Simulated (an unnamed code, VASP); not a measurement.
**Cross-check of Ra between VASP and the unnamed code**

One calculation is typed for both programs; each brings its own data sets. How far apart do they land? The cell is taken from a series of runs on this material, whose earlier steps may have relaxed, scaled, displaced or heated it; both programs get it as it stands.

Program: the unnamed code. Level of theory: plane waves, with VASP 6.6.1 beside it; PBEsol. Results are calculated unless marked as measured.

**1. Starting point**

Symmetry: Im-3m, No. 229, cubic system. Conventional cell: a = 5.148 Å, b = 5.148 Å, c = 5.148 Å, α = 90.00°, β = 90.00°, γ = 90.00°. Nearest to Ra lie 8 Ra at 4.46 Å.

Coordinates:

```
Ra
1.0
    -2.57400    2.57400    2.57400
     2.57400   -2.57400    2.57400
     2.57400    2.57400   -2.57400
Ra
1
Direct
  0.00000 0.00000 0.00000
```

**2. VASP: single point, PBEsol**

With cell and atoms fixed, the geometry can't cause a difference; cores, projectors, grids and the points listed under the comparison can.

Lines of VASP's logs that name or quote its potential files are left out.

INCAR

```
SYSTEM = Ra
PREC = Accurate
ENCUT = 500
EDIFF = 1E-06
NELM = 120
ISMEAR = 0
SIGMA = 0.1
LREAL = .FALSE.
ALGO = Normal
GGA = PS
NBANDS = 11
LORBIT = 11
LWAVE = .FALSE.
LCHARG = .FALSE.
ISIF = 2
LASPH = .TRUE.
GGA_COMPAT = .FALSE.
```

POSCAR

```
Ra
1.0
   -2.5740000000      2.5740000000      2.5740000000
    2.5740000000     -2.5740000000      2.5740000000
    2.5740000000      2.5740000000     -2.5740000000
Ra
1
Direct
    0.0000000000      0.0000000000      0.0000000000
```

KPOINTS

```
Automatic mesh
0
Gamma
6 6 6
0 0 0
```

PAW data sets: Ra_sv (PBE family, release 64).

Launch:

```
> mpirun -np 1 vasp_std
```

Numbers of over 12 decimals in the logs are rounded to 6 here.

What it wrote:

```text
[banner, memory and clock lines left out]
running    1 mpi-ranks, on    1 nodes
 distrk:  each k-point on    1 cores,    1 groups
 distr:  one band on    1 cores,    1 groups

 POSCAR found type information on POSCAR Ra
 POSCAR found :  1 types and       1 ions
|                                                                             |
|               ----> ADVICE to this user running VASP <----                  |
|                                                                             |
|     You enforced a specific xc type in the INCAR file but a different       |
|     [... a line on the potential file left out ...]
|     I HOPE YOU KNOW WHAT YOU ARE DOING!                                     |
|                                                                             |

 LDA part: xc-table for (Slater+PW92), standard interpolation
 POSCAR, INCAR and KPOINTS ok, starting setup
 FFT: planning ... GRIDC
 FFT: planning ... GRID_SOFT
 FFT: planning ... GRID
 WAVECAR not read
 entering main loop
       N       E                     dE             d eps       ncg     rms          rms(c)
DAV:   1     0.642987141386E+02    0.64299E+02   -0.37790E+03   352   0.710E+02
DAV:   3    -0.143161153509E+01   -0.54317E+01   -0.54183E+01   450   0.469E+01
DAV:   4    -0.156347452846E+01   -0.13186E+00   -0.13167E+00   501   0.950E+00
DAV:   5    -0.157040107145E+01   -0.69265E-02   -0.69250E-02   566   0.155E+00    0.641E+00
DAV:   6    -0.156908535223E+01    0.13157E-02   -0.37127E-03   501   0.359E-01    0.399E+00
DAV:   7    -0.156823911240E+01    0.84624E-03   -0.55417E-03   451   0.428E-01    0.117E-01
DAV:   8    -0.156830456285E+01   -0.65450E-04   -0.34620E-04   564   0.138E-01    0.284E-02
DAV:   9    -0.156830846461E+01   -0.39018E-05   -0.13414E-05   482   0.246E-02    0.357E-02
DAV:  10    -0.156830659205E+01    0.18726E-05   -0.45073E-07   299   0.719E-03    0.164E-02
DAV:  11    -0.156830651143E+01    0.80620E-07   -0.62831E-07   323   0.662E-03
   1 F= -.15683065E+01 E0= -.15636534E+01  d E =-.930626E-02
```

From OUTCAR (step 2):

```text
ion  position               nearest neighbor table
   1  0.000  0.000  0.000-

  LATTYP: Found a body centered cubic cell.
 ALAT       =     5.1480000000

 Subroutine GETGRP returns: Found 48 space group operations
 (whereof 48 operations were pure point group operations)

The static configuration has the point symmetry O_h .

 Found     16 irreducible k-points:

   k-points           NKPTS =     16   k-points in BZ     NKDIM =     16   number of bands    NBANDS=     11

   dimension x,y,z NGX =    36 NGY =   36 NGZ =   36
   dimension x,y,z NGXF=    72 NGYF=   72 NGZF=   72

   ENCUT  =  500.0 eV  36.75 Ry    6.06 a.u.   8.13  8.13  8.13*2*pi/ulx,y,z

   NELECT =      10.0000    total number of electrons

 k-points in reciprocal lattice and weights: Automatic mesh
   0.00000000  0.00000000  0.00000000       0.005
   0.16666667  0.00000000  0.00000000       0.056
   0.33333333  0.00000000  0.00000000       0.056
   0.50000000  0.00000000  0.00000000       0.028
   0.16666667  0.16666667  0.00000000       0.111
   0.33333333  0.16666667  0.00000000       0.222
   0.33333333  0.33333333  0.00000000       0.037
   0.16666667  0.16666667  0.16666667       0.037
   0.33333333  0.16666667  0.16666667       0.056
[...]
0.50000000  0.50000000  0.33333333       0.056
   0.50000000  0.50000000  0.50000000       0.005

 average (electrostatic) potential at core
       1 -58.9225

 E-fermi :   2.7169

 k-point     1 :       0.0000    0.0000    0.0000
  band No.  band energies     occupation
      1     -28.1660      2.00000
      2      -9.5877      2.00000
      3      -9.5877      2.00000
      4      -9.5877      2.00000
      5      -0.4671      2.00000
      6       4.8245      0.00000
      7       4.8245      0.00000
      8       4.8245      0.00000
      9       6.3710      0.00000
     10       6.3710      0.00000
    ...

 k-point     2 :       0.1667    0.0000    0.0000
  band No.  band energies     occupation
      1     -28.1587      2.00000
      2      -9.7533      2.00000
      3      -9.6376      2.00000
      4      -9.5890      2.00000
      5       0.0876      2.00000
      6       4.3643      0.00000
      7       4.3705      0.00000
      8       5.3496      0.00000
      9       5.8906      0.00000
     10       6.1586      0.00000
    ...

 k-point     3 :       0.3333    0.0000    0.0000
  band No.  band energies     occupation
      1     -28.1440      2.00000
      2     -10.0547      2.00000
      3      -9.7345      2.00000
      4      -9.5917      2.00000
      5       1.2089      2.00000
      6       3.7682      0.00000
      7       3.7984      0.00000
      8       6.2916      0.00000
      9       6.2933      0.00000
     10       6.8144      0.00000
    ...

  Total       -0.1359794     -0.1359794     -0.1359794      0.0000000      0.0000000      0.0000000
  in kB       -3.1937299     -3.1937299     -3.1937299      0.0000000      0.0000000      0.0000000
  external PRESSURE =      -3.1937299 kB  Pullay stress =       0.0000000 kB

  energy-cutoff  :      500.00
  volume of cell :       68.22
      direct lattice vectors                 reciprocal lattice vectors
    -2.574000000  2.574000000  2.574000000     0.000000000  0.194250194  0.194250194
     2.574000000 -2.574000000  2.574000000     0.194250194  0.000000000  0.194250194
     2.574000000  2.574000000 -2.574000000     0.194250194  0.194250194  0.000000000

 POSITION                                       TOTAL-FORCE (eV/Angst)
 -----------------------------------------------------------------------------------
      0.00000      0.00000      0.00000         0.000000     -0.000000      0.000000
 -----------------------------------------------------------------------------------
    total drift:                                0.000000      0.000000      0.000000

  FREE ENERGIE OF THE ION-ELECTRON SYSTEM (eV)
  ---------------------------------------------------
  free  energy   TOTEN  =        -1.5683065114 eV

  energy  without entropy=       -1.5590002508  energy(sigma->0) =       -1.56365338

 total charge
# of ion       s       p       d       f       tot
--------------------------------------------------
    1        2.044   5.195   0.169   0.003   7.410

[... 3 further parts left out ...]
```

The run ends at a pressure of -0.32 GPa.

**3. The unnamed code: single point, PBEsol**

The unnamed code runs on its default PAW (the set named soft_2) files.

The same cell, functional, mesh and smearing now go to the unnamed code, which takes its cutoff from its data sets.

input.yaml

```yaml
crystal:
  lattice:
    - [-2.574, 2.574, 2.574]
    - [2.574, -2.574, 2.574]
    - [2.574, 2.574, -2.574]
  atoms:
    - { symbol: Ra, position: [0.0, 0.0, 0.0] }
kpoints:
  mp_grid: { grid: [6, 6, 6] }
hamiltonian:
  xc: pbesol
scf:
  occupations: { method: gaussian, width: 0.1 }
output:
  forces: true
  stress: true
  eigenvalues: true
```

Launch:

```
> dft run input.yaml --threads 8 --pin off --max-ram 14336MiB --backend cpu --events-out ev --progress --plain --runs-dir out
```

What it wrote:

```text
Engine: dft, x86_64-unknown-linux-gnu
Pseudopotentials: kind: paw
Pseudopotential: Ra, paw, valence charge 20, recommended cutoff 540 eV (normal), Ra.paw
Functional definition: PBEsol
  exchange = pbesol_x
  correlation = pbesol_c
Crystal: 1 atoms, lattice volume = 68.216 Å³
Basis set: ecut = 540 eV, 1961 PW (Γ), exchange–correlation on 80×80×80 points (8 copies of the dense FFT grid, shifted against one another)
Bands: 14, of which v1, the nominal top of the filled ones, is band 10 counted from 1 (9 counted from 0)
Symmetry: 48 space group operations
Space group: Im-3m (ITA 229), of the structure as read, at distance tolerance 4.1e-5 Å
k-points: 16 of 216
Non-local potential: Ra, projectors of the file, l = 0: 3, l = 1: 3, l = 2: 3, l = 3: 3
PAW form: soft (Blöchl's): semilocal exchange-correlation on the pseudo side does not see the compensation charge
PAW frozen core: Ra, regenerated for the run's functional, and the local potential with it (the file was generated under x = pbe(κ = 0.804, μ = 0.219515), c = pbe(β = 0.066725))
PAW one-centre angular grid: Ra, 590 points (default); XC on 64 Gauss nodes
Initial density: superposition of atomic densities (chi_scale 0.1, normalization cell)
Initial wavefunctions: pseudopotential atomic-orbital guess
Functional: x = pbesol(κ = 0.804, μ = 0.123457), c = pbesol(β = 0.046)
SCF iter   1: F=—  HF=-15185.383133 eV  |F-HF|=—  |Δ(HF+E_count)|=         —  Δρ=4.85e-3  dr2=2.42e-2  ethr=3.10e-3  ⟨swp⟩=6.1  Hψ=1483  notcnv=0
preconditioner: auto → Kerker (q_TF=auto, 2.224 Å⁻¹)  [metal: Δε(μ)=0.078 eV  Ē_g=11.740 eV  σ=0.100 eV  W_gap=0.42  n_scr=12 (ndim 8)  ℏωp=12.7 eV  f_vac=0.000  D(μ)=1.87/eV (n_scr^D=12)]
SCF iter   2: F=—  HF=-15185.379082 eV  |F-HF|=—  |Δ(HF+E_count)|=   4.05e-3  Δρ=2.83e-3  dr2=9.95e-3  ethr=1.21e-4  ⟨swp⟩=1.6  Hψ=373  notcnv=0
SCF iter   3: F=—  HF=-15185.377108 eV  |F-HF|=—  |Δ(HF+E_count)|=   1.97e-3  Δρ=7.81e-4  dr2=7.80e-4  ethr=4.97e-5  ⟨swp⟩=2.1  Hψ=352  notcnv=0
SCF iter   4: F=—  HF=-15185.377048 eV  |F-HF|=—  |Δ(HF+E_count)|=   5.99e-5  Δρ=1.83e-4  dr2=1.74e-5  ethr=3.90e-6  ⟨swp⟩=1.9  Hψ=293  notcnv=0
SCF iter   5: F=—  HF=-15185.377066 eV  |F-HF|=—  |Δ(HF+E_count)|=   1.75e-5  Δρ=2.22e-5  dr2=2.70e-7  ethr=8.70e-8  ⟨swp⟩=1.2  Hψ=231  notcnv=0
SCF iter   6: F=-15185.377066 eV  HF=-15185.377066 eV  |F-HF|=1.33e-8  |Δ(HF+E_count)|=   1.63e-7  Δρ=5.21e-6  dr2=1.51e-8  ethr=5.00e-10  ⟨swp⟩=7.2  Hψ=1278  notcnv=0
SCF 1 converged in 6 iterations: F = -15185.377066 eV  dr2 = 1.51e-8
  greatest PAW one-centre occupation: 0.994 electrons in one spin orbital (limit 2), on the Ra atom at site 0 (counted from 0), in its partial waves of l = 2
SCF converged after 6 iterations
Free energy (F): -15185.377066 eV
Harris-Foulkes:  -15185.377066 eV  (|F-HF|=1.33e-8)
Internal energy: -15185.367713 eV  (E = F + TS)
E sigma→0 (E₀):  -15185.372390 eV
Entropy (-TS):   -0.009353 eV (-9.353 meV/atom)
Fermi energy:    7.445855 eV
--- Per-component energies (eV) ---
  E_band       = -638.211788
  E_kinetic    = 323.360708
  E_local      = -3384.247060  (includes V_loc(G=0)·N_el)
  E_nonlocal   = 488.365130
  E_hartree    = 1275.042547
  E_xc         = -592.394754
  E_vxc        = -193.583517  (∫ρ·V_xc dr)
  E_paw        = -11259.828704  (= ΣΔE_a)
  E_vpaw       = -422.192673  (= ΣTr[D̂ρ^β])
  E_aug_tail   = 0.000878  (compensation charges beyond the density's cutoff)
  E_ewald      = -2035.884673
  E_core_change = 0.218214  (= ΣΔE_core)
  E_smearing   = -0.009353  (= −TS)
  E_closure    = 0.000000  (closes the sum)
  Σ components = -15185.377066   (vs F -15185.377066, Δ=0.00e0)
--- Forces (eV/Å), atoms counted from 1 ---
  atom   1  Ra    -0.00000000     0.00000000     0.00000000
  max |Σ_I F_I| component: 9.70e-31 eV/Å
--- Stress (GPa, compression-positive) ---
       -0.313521       0.000000      -0.000000
       -0.000000      -0.313521      -0.000000
       -0.000000      -0.000000      -0.313521
  P = ⅓ Tr σ = -0.3135 GPa (-3.135 kbar)
--- Band table (eV; the first three rows and the last of 16) ---
  k-point 0: bands = [... 6 lower, -4.8407, -4.8407, -4.8407, 4.2625, 9.5518, 9.5518, 9.5518, 11.0987]
  k-point 1: bands = [... 6 lower, -5.0072, -4.8908, -4.8420, 4.8180, 9.0910, 9.0973, 10.0769, 10.6170]
  k-point 2: bands = [... 6 lower, -5.3102, -4.9882, -4.8447, 5.9392, 8.4949, 8.5287, 11.0164, 11.0199]
  k-point 15: bands = [... 6 lower, -5.2609, -5.2609, -5.2609, 6.9538, 6.9538, 11.4364, 11.4364, 11.4364]
```

It took 0.26 s on 8 threads of AMD EPYC 9R45 (Zen 5), shared host; peak memory 0.5 GiB.

The run ends at a pressure of -0.31 GPa.

**4. Differences**

Known differences besides the potentials themselves: the data sets hold 20 valence electrons in the unnamed code (on its default PAW (the set named soft_2) files) and 10 in VASP; the cutoff is 540 eV in the unnamed code and 500 eV in VASP; the unnamed code makes its cores anew for this functional, VASP keeps those of its PBE data sets. Total energies have different zeros and are not compared.

The two programs side by side:

| quantity | unnamed code | VASP | difference |
| --- | --- | --- | --- |
| pressure (GPa) | -0.31 | -0.32 | +0.01 |

**5. Results**

```json
{
  "difference in pressure (single point, PBEsol)": "0.0058 GPa"
}
```

The difference in pressure is 0.0058 GPa (single point, PBEsol), within the 1 GPa picked in this series as the mark of a large difference. The data sets hold unlike numbers of valence electrons (20 in the unnamed code and 10 in VASP), so part of the differences may come from the potentials. How closely two codes agree says nothing of how well the functional describes the real material.

[Lines on the potential files, build, host, timing and source positions are cut from VASP's logs without a mark.]

[Logs are printed without paths, hosts, clocks, repeated set-up lines and the standing remarks that a program may print on its own settings, such as how far it seeks lower states.]

[Hosts, paths, dates, database ids (printed as entryN), source tags and the programs' standing remarks are cut or masked in the printed files.]

[VASP runs that did not converge can be left out without a line of their own.]
